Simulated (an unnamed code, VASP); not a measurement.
**Cross-check of BeSe between VASP and the unnamed code**

One calculation is typed for both programs; each brings its own data sets. How far apart do they land? The structure shown is the end of the unnamed-code relaxation below.

Program: the unnamed code. Level of theory: plane waves, with VASP 6.6.1 beside it; HSE06. Results are calculated unless marked as measured.

## Step 1: Set-up

The structure is cubic, space group F-43m (No. 216). Conventional cell: a = 5.147 Å, b = 5.147 Å, c = 5.147 Å, α = 90.00°, β = 90.00°, γ = 90.00°. Be has 4 Se at 2.23 Å nearest. Nearest to Se lie 4 Be at 2.23 Å. Farther neighbours and most contacts between anions are not listed.

## Step 2: unnamed code: relaxation, HSE06

The unnamed code runs on its default PAW (the set named soft_2) files.

This run makes the geometry at which the two programs are then compared.

The input, input.yaml:

```yaml
crystal:
  lattice:
    - [0.0, 2.535, 2.535]
    - [2.535, 0.0, 2.535]
    - [2.535, 2.535, 0.0]
  atoms:
    - { symbol: Be, position: [0.0, 0.0, 0.0] }
    - { symbol: Se, position: [0.25, 0.25, 0.25] }
kpoints:
  mp_grid: { grid: [6, 6, 6] }
hamiltonian:
  xc: hse06
scf:
  occupations: { method: gaussian, width: 0.02 }
output:
  forces: true
  stress: true
  eigenvalues: true
relax:
  adjacent_minimum: "off"
  f_tol: 0.005
  max_steps: 15
  cell: { stress_tol: 0.03 }
```

On the command line:

```sh
> dft run input.yaml --threads 4 --pin off --max-ram 8192MiB --backend cpu --events-out ev --progress --plain --runs-dir out
```

Numbers of over 12 decimals in the logs are rounded to 6 here.

The log of the run:

```text
Engine: dft, aarch64-unknown-linux-gnu
Pseudopotentials: kind: paw
Pseudopotential: Be, paw, valence charge 2, recommended cutoff 420 eV (normal), Be.paw
Pseudopotential: Se, paw, valence charge 16, recommended cutoff 420 eV (normal), Se.paw
Functional definition: HSE06
  parameter a = 0.25
  parameter omega = 0.11/bohr
  exchange = pbe_x - a*pbe_x_sr(omega) + a*exact_x_sr(omega)
  correlation = pbe_c
Crystal: 2 atoms, lattice volume = 32.581 Å³
Basis set: ecut = 420 eV, 609 PW (Γ), exchange–correlation on 48×48×48 points (8 copies of the dense FFT grid, shifted against one another)
Bands: 13, of which v1, the nominal top of the filled ones, is band 9 counted from 1 (8 counted from 0)
Symmetry: 24 space group operations
Space group: F-43m (ITA 216), of the structure as read, at distance tolerance 3.2e-5 Å
k-points: 16 of 216 (time reversal used)
Non-local potential: Be, projectors of the file, l = 0: 2, l = 1: 2, l = 2: 1
Non-local potential: Se, projectors of the file, l = 0: 2, l = 1: 2, l = 2: 3, l = 3: 1
PAW form: soft (Blöchl's): semilocal exchange-correlation on the pseudo side does not see the compensation charge
PAW frozen core: Be, regenerated for the run's functional, and the local potential with it (the file was generated under x = pbe(κ = 0.804, μ = 0.219515), c = pbe(β = 0.066725))
PAW frozen core: Se, regenerated for the run's functional, and the local potential with it (the file was generated under x = pbe(κ = 0.804, μ = 0.219515), c = pbe(β = 0.066725))
PAW one-centre angular grid: Be, 110 points (default); XC on 64 Gauss nodes
PAW one-centre angular grid: Se, 590 points (default); XC on 64 Gauss nodes
Initial density: superposition of atomic densities (neutral atoms: chi_scale 0, normalization atom), corrected by the library's trained network
Initial wavefunctions: pseudopotential atomic-orbital guess
Functional: x = pbe(κ = 0.804, μ = 0.219515), c = pbe(β = 0.066725), warm-up for x = pbe(κ = 0.804, μ = 0.219515) + 0.25 (exact − pbe) at short range (hse, ω = 0.207870 Å⁻¹), c = pbe(β = 0.066725); HSE06 as pw.x's `hse` composes it (authors' and Libxc's form: `xc: wpbeh`)
SCF iter   1: F=—  HF=-5563.397286 eV  |F-HF|=—  |Δ(HF+E_count)|=         —  Δρ=6.16e-4  dr2=1.13e-4  ethr=1.77e-3  ⟨swp⟩=2.0  Hψ=1315  notcnv=0
preconditioner: auto → none  [insulator: Δε(μ)=2.529 eV  Ē_g=12.414 eV  σ=0.020 eV  W_gap=1.00  n_scr=8 (ndim 8)  ℏωp=18.4 eV  f_vac=0.008  D(μ)=0.00/eV (n_scr^D=0)]
SCF iter   2: F=-5563.397277 eV  HF=-5563.397253 eV  |F-HF|=2.43e-5  |Δ(HF+E_count)|=   3.33e-5  Δρ=2.40e-4  dr2=1.15e-5  ethr=6.26e-7  ⟨swp⟩=3.2  Hψ=585  notcnv=0  defer=2
SCF 1 stopped early in 2 iterations: F = -5563.397277 eV  dr2 = 1.15e-5
  greatest PAW one-centre occupation: 1.000 electrons in one spin orbital (limit 2), on the Se atom at site 1 (counted from 0), in its partial waves of l = 2
Initial density: handed on by an earlier stage of this run
Initial wavefunctions: those handed on with the density
Functional: x = pbe(κ = 0.804, μ = 0.219515) + 0.25 (exact − pbe) at short range (hse, ω = 0.207870 Å⁻¹), c = pbe(β = 0.066725); HSE06 as pw.x's `hse` composes it (authors' and Libxc's form: `xc: wpbeh`)
Exchange kernel: α = 0.2500, screened, ω = 0.2079 Å⁻¹, Wigner–Seitz truncation, v(0) = 1045.6564 eV·Å³, q-mesh 6×6×6, nearest image of the exchange supercell L = 21.51 Å, pair-density grid 15×15×15, without the augmentation charges, whose exchange is taken in its separable form by FFT convolution over the k-point mesh (sized by the pseudopotential files, 20×20×20 at the most), smooth part of the exact exchange by density-matrix convolution
Frozen-core exchange: fock
SCF iter   1: F=—  HF=-5565.211355 eV  |F-HF|=—  |Δ(HF+E_count)|=         —  Δρ=3.49e-3  dr2=4.10e-3  ethr=6.38e-7  ⟨swp⟩=6.4  Hψ=956  notcnv=0
preconditioner: auto → none  [insulator: Δε(μ)=3.356 eV  Ē_g=14.056 eV  σ=0.020 eV  W_gap=1.00  n_scr=8 (ndim 8)  ℏωp=18.4 eV  f_vac=0.008  D(μ)=0.00/eV (n_scr^D=0)]
SCF iter   2: F=—  HF=-5565.205802 eV  |F-HF|=—  |Δ(HF+E_count)|=   5.55e-3  Δρ=1.95e-3  dr2=8.83e-4  ethr=6.38e-7  ⟨swp⟩=4.0  Hψ=723  notcnv=0
SCF iter   3: F=—  HF=-5565.205660 eV  |F-HF|=—  |Δ(HF+E_count)|=   1.42e-4  Δρ=7.46e-4  dr2=2.07e-4  ethr=6.38e-7  ⟨swp⟩=3.0  Hψ=414  notcnv=0
SCF iter   4: F=—  HF=-5565.208355 eV  |F-HF|=—  |Δ(HF+E_count)|=   2.69e-3  Δρ=3.75e-4  dr2=1.97e-5  ethr=3.67e-7  ⟨swp⟩=4.0  Hψ=673  notcnv=0
iter 5 solved again at ethr=2.67e-9 eV; its pass at ethr=1.05e-7 eV (dr2=4.80e-7 eV) is discarded
SCF iter   5: F=-5565.208342 eV  HF=-5565.208341 eV  |F-HF|=3.32e-7  |Δ(HF+E_count)|=   1.32e-5  Δρ=4.52e-5  dr2=1.22e-6  ethr=2.67e-9  ⟨swp⟩=2.5  Hψ=846  notcnv=0
SCF 2 stopped early in 5 iterations: F = -5565.208342 eV  dr2 = 1.22e-6
hybrid outer 1: dexx = +3.043e-3 eV, tail = 4.37e-5 eV
[...]
SCF iter   6: F=-5565.226615 eV  HF=-5565.226615 eV  |F-HF|=0.00e0  |Δ(HF+E_count)|=  2.73e-12  Δρ=4.51e-9  dr2=2.04e-13  ethr=1.00e-12  ⟨swp⟩=2.0  Hψ=352  notcnv=0
SCF 13 converged in 6 iterations: F = -5565.226615 eV  dr2 = 2.04e-13
  Residual-converged pass: ⟨swp⟩=4.0  Hψ=576  notcnv=0  max |occ|·‖R‖ = 3.7e-9 eV (tolerance 1.0e-8 eV)  dr2=2.22e-13  dr2_onsite=4.75e-13  max |Δocc| = 0.0e0
[...]
preconditioner: auto → none  [insulator: Δε(μ)=3.879 eV  Ē_g=14.080 eV  σ=0.020 eV  W_gap=1.00  n_scr=14 (ndim 8)  ℏωp=18.0 eV  f_vac=0.010  D(μ)=0.00/eV (n_scr^D=0)]
SCF iter   2: F=—  HF=-5565.226532 eV  |F-HF|=—  |Δ(HF+E_count)|=   7.85e-4  Δρ=3.17e-4  dr2=1.03e-6  ethr=1.62e-8  ⟨swp⟩=3.0  Hψ=396  notcnv=0
iter 3 solved again at ethr=5.37e-11 eV; its pass at ethr=4.08e-9 eV (dr2=9.66e-9 eV) is discarded
SCF iter   3: F=—  HF=-5565.226787 eV  |F-HF|=—  |Δ(HF+E_count)|=   2.55e-4  Δρ=2.36e-5  dr2=1.11e-8  ethr=5.37e-11  ⟨swp⟩=4.1  Hψ=995  notcnv=0
SCF iter   4: F=—  HF=-5565.226788 eV  |F-HF|=—  |Δ(HF+E_count)|=   1.39e-6  Δρ=1.24e-6  dr2=3.60e-10  ethr=5.37e-11  ⟨swp⟩=3.9  Hψ=608  notcnv=0  defer=40
SCF iter   5: F=—  HF=-5565.226788 eV  |F-HF|=—  |Δ(HF+E_count)|=  8.81e-10  Δρ=1.00e-6  dr2=1.74e-10  ethr=1.91e-12  ⟨swp⟩=4.4  Hψ=634  notcnv=0  defer=16
SCF iter   6: F=-5565.226790 eV  HF=-5565.226788 eV  |F-HF|=1.87e-6  |Δ(HF+E_count)|=   1.63e-9  Δρ=1.41e-7  dr2=1.87e-11  ethr=1.00e-12  ⟨swp⟩=3.0  Hψ=495  notcnv=0
SCF 15 stopped early in 6 iterations: F = -5565.226790 eV  dr2 = 1.87e-11
hybrid outer 1: dexx = +1.792e-7 eV, tail = 3.18e-9 eV
Exchange kernel: α = 0.2500, screened, ω = 0.2079 Å⁻¹, Wigner–Seitz truncation, v(0) = 1045.8711 eV·Å³, q-mesh 6×6×6, nearest image of the exchange supercell L = 21.84 Å, pair-density grid 15×15×15, without the augmentation charges, whose exchange is taken in its separable form by FFT convolution over the k-point mesh (sized by the pseudopotential files, 20×20×20 at the most), smooth part of the exact exchange by density-matrix convolution
Frozen-core exchange: fock
SCF iter   1: F=—  HF=-5565.226790 eV  |F-HF|=—  |Δ(HF+E_count)|=         —  Δρ=1.12e-6  dr2=5.25e-10  ethr=8.83e-11  ⟨swp⟩=9.1  Hψ=802  notcnv=0
preconditioner: auto → none  [insulator: Δε(μ)=3.470 eV  Ē_g=13.739 eV  σ=0.020 eV  W_gap=1.00  n_scr=14 (ndim 8)  ℏωp=18.0 eV  f_vac=0.011  D(μ)=0.00/eV (n_scr^D=0)]
SCF iter   2: F=—  HF=-5565.226790 eV  |F-HF|=—  |Δ(HF+E_count)|=  3.46e-11  Δρ=3.54e-7  dr2=4.75e-11  ethr=2.77e-12  ⟨swp⟩=3.1  Hψ=400  notcnv=0
SCF iter   3: F=—  HF=-5565.226790 eV  |F-HF|=—  |Δ(HF+E_count)|=  2.91e-10  Δρ=1.93e-7  dr2=1.44e-11  ethr=1.00e-12  ⟨swp⟩=3.6  Hψ=449  notcnv=0
SCF iter   4: F=-5565.226790 eV  HF=-5565.226790 eV  |F-HF|=3.64e-12  |Δ(HF+E_count)|=  1.82e-11  Δρ=5.02e-8  dr2=7.75e-13  ethr=1.00e-12  ⟨swp⟩=2.0  Hψ=352  notcnv=0
SCF 16 converged in 4 iterations: F = -5565.226790 eV  dr2 = 7.75e-13
  Residual-converged pass: ⟨swp⟩=4.0  Hψ=595  notcnv=0  max |occ|·‖R‖ = 9.2e-9 eV (tolerance 1.0e-8 eV)  dr2=7.47e-13  dr2_onsite=1.01e-13  max |Δocc| = 0.0e0
hybrid outer 2: dexx = +1.761e-10 eV, tail = 6.53e-12 eV, Δε = 2.48e-5 eV (about 4.04e-7 eV left of the loop's levels)
relax step   5: F+E_penalty+E_count = -5565.22679006 eV  Δ(F+E_penalty+E_count) = -1.746e-4 eV  max|allowed force component| = 6.173e-17 eV/Å  Δτ_max = 0.0000 Å  P = +0.002 GPa  Ω = 34.096 Å³  stress off target by 1.97e-3 GPa  SCF on the basis re-selected at this cell (its energy is not comparable with the rows above)  (10 SCF iters)
basis re-selected at this cell: Δ(F+E_penalty+E_count) = -1.746e-4 eV, ΔP = +0.001 GPa vs the last step (what re-selecting the basis moved, of the pressure what is left beyond the Pulay correction that the steps carried, after the strain that the cell walked since its last selection, with what the two solves' SCF thresholds leave and, on support functions, any second-order correction that the steps lacked; it is no measure of the basis error at this ecutwfc). The dense FFT grid was sized anew with the basis: this SCF ran on 25×25×25 points, the steps before it on 24×24×24, so part of this shift can come from that change (see relax.cell in the input reference). [rest of the remark cut]
hybrid SCF converged: 2 outer / 10 inner (+0 warm-up), last move |dexx| = 1.76e-10 eV, tail = 6.53e-12 eV
Stability not checked: this state was not tested for a lower state beside it, because the functional holds exact exchange (a hybrid, or Hartree-Fock), whose exchange loop this test does not read (fock_operator; see scf.lower_state_search)
Free energy (F): -5565.226790 eV
Frozen-core exchange: fock
Harris-Foulkes:  -5565.226790 eV  (|F-HF|=3.64e-12)
Internal energy: -5565.226790 eV  (E = F + TS)
E sigma→0 (E₀):  -5565.226790 eV
Fermi energy:    8.113641 eV
--- Per-component energies (eV) ---
  E_band       = -434.356833
  E_kinetic    = 138.498689
  E_local      = -2523.681514  (includes V_loc(G=0)·N_el)
  E_nonlocal   = -592.683557
  E_hartree    = 1247.234883
  E_xc         = -100.204088
  E_vxc        = -96.013575  (∫ρ·V_xc dr)
  E_exx        = -71.170731  (= α·E_x^exact, valence–valence)
  E_paw        = -1922.976071  (= ΣΔE_a)
  E_vpaw       = 287.395366  (= ΣTr[D̂ρ^β])
  E_aug_tail   = -0.000544  (compensation charges beyond the density's cutoff)
  E_ewald      = -1739.164309
  E_core_change = -1.079547  (= ΣΔE_core)
  E_smearing   = -0.000000  (= −TS)
  E_closure    = 0.000000  (closes the sum)
  Σ components = -5565.226790   (vs F -5565.226790, Δ=0.00e0)
--- Forces (eV/Å), atoms counted from 1 ---
  atom   1  Be     0.00000000    -0.00000000    -0.00000000
  atom   2  Se    -0.00000000    -0.00000000    -0.00000000
  max |Σ_I F_I| component: 1.36e-16 eV/Å
--- Stress (GPa, compression-positive) ---
        0.001974      -0.000000       0.000000
        0.000000       0.001974       0.000000
       -0.000000       0.000000       0.001974
  P = ⅓ Tr σ = 0.0020 GPa (0.020 kbar)
--- Band table (eV; the first three rows and the last of 16) ---
  k-point 0: bands = [... 5 lower, -8.7020, 6.3784, 6.3784, 6.3784, 11.8208, 12.4580, 12.4580, 12.4580]
  k-point 1: bands = [... 5 lower, -8.4029, 4.2358, 6.0156, 6.0156, 11.9780, 13.0463, 13.0463, 14.4203]
  k-point 2: bands = [... 5 lower, -7.6704, 1.3834, 5.4506, 5.4506, 11.8027, 13.5107, 13.5107, 17.0922]
  k-point 15: bands = [... 5 lower, -6.6422, 1.2269, 2.6702, 2.9913, 11.9294, 13.3411, 16.6068, 17.3549]
--- Relaxed structure (4 steps of the walk, 4 accepted, 1 SCFs on fresh bases) ---
  F+E_penalty+E_count = -5565.22679006 eV   max|allowed force component| = 6.173e-17 eV/Å   (the final SCF, on the basis selected at the relaxed cell)
  cell:  # Å, volume = 34.0960 Å³
    - [0, 2.573700, 2.573700]
    - [2.573700, 0, 2.573700]
    - [2.573700, 2.573700, 0]
  atoms:
    - { symbol: Be, position: [0, 0, 0] }
    - { symbol: Se, position: [0.25, 0.25, 0.25] }
```

It took 26 s on 4 threads of Arm Neoverse V2, shared host; peak memory 1.1 GiB.

(Continued in part 2 of 2.)

[Lines on the potential files, build, host, timing and source positions are cut from VASP's logs without a mark.]

[Logs are printed without paths, hosts, clocks, repeated set-up lines and the standing remarks that a program may print on its own settings, such as how far it seeks lower states.]

[Hosts, paths, dates, database ids (printed as entryN), source tags and the programs' standing remarks are cut or masked in the printed files.]

[VASP runs that did not converge can be left out without a line of their own.]
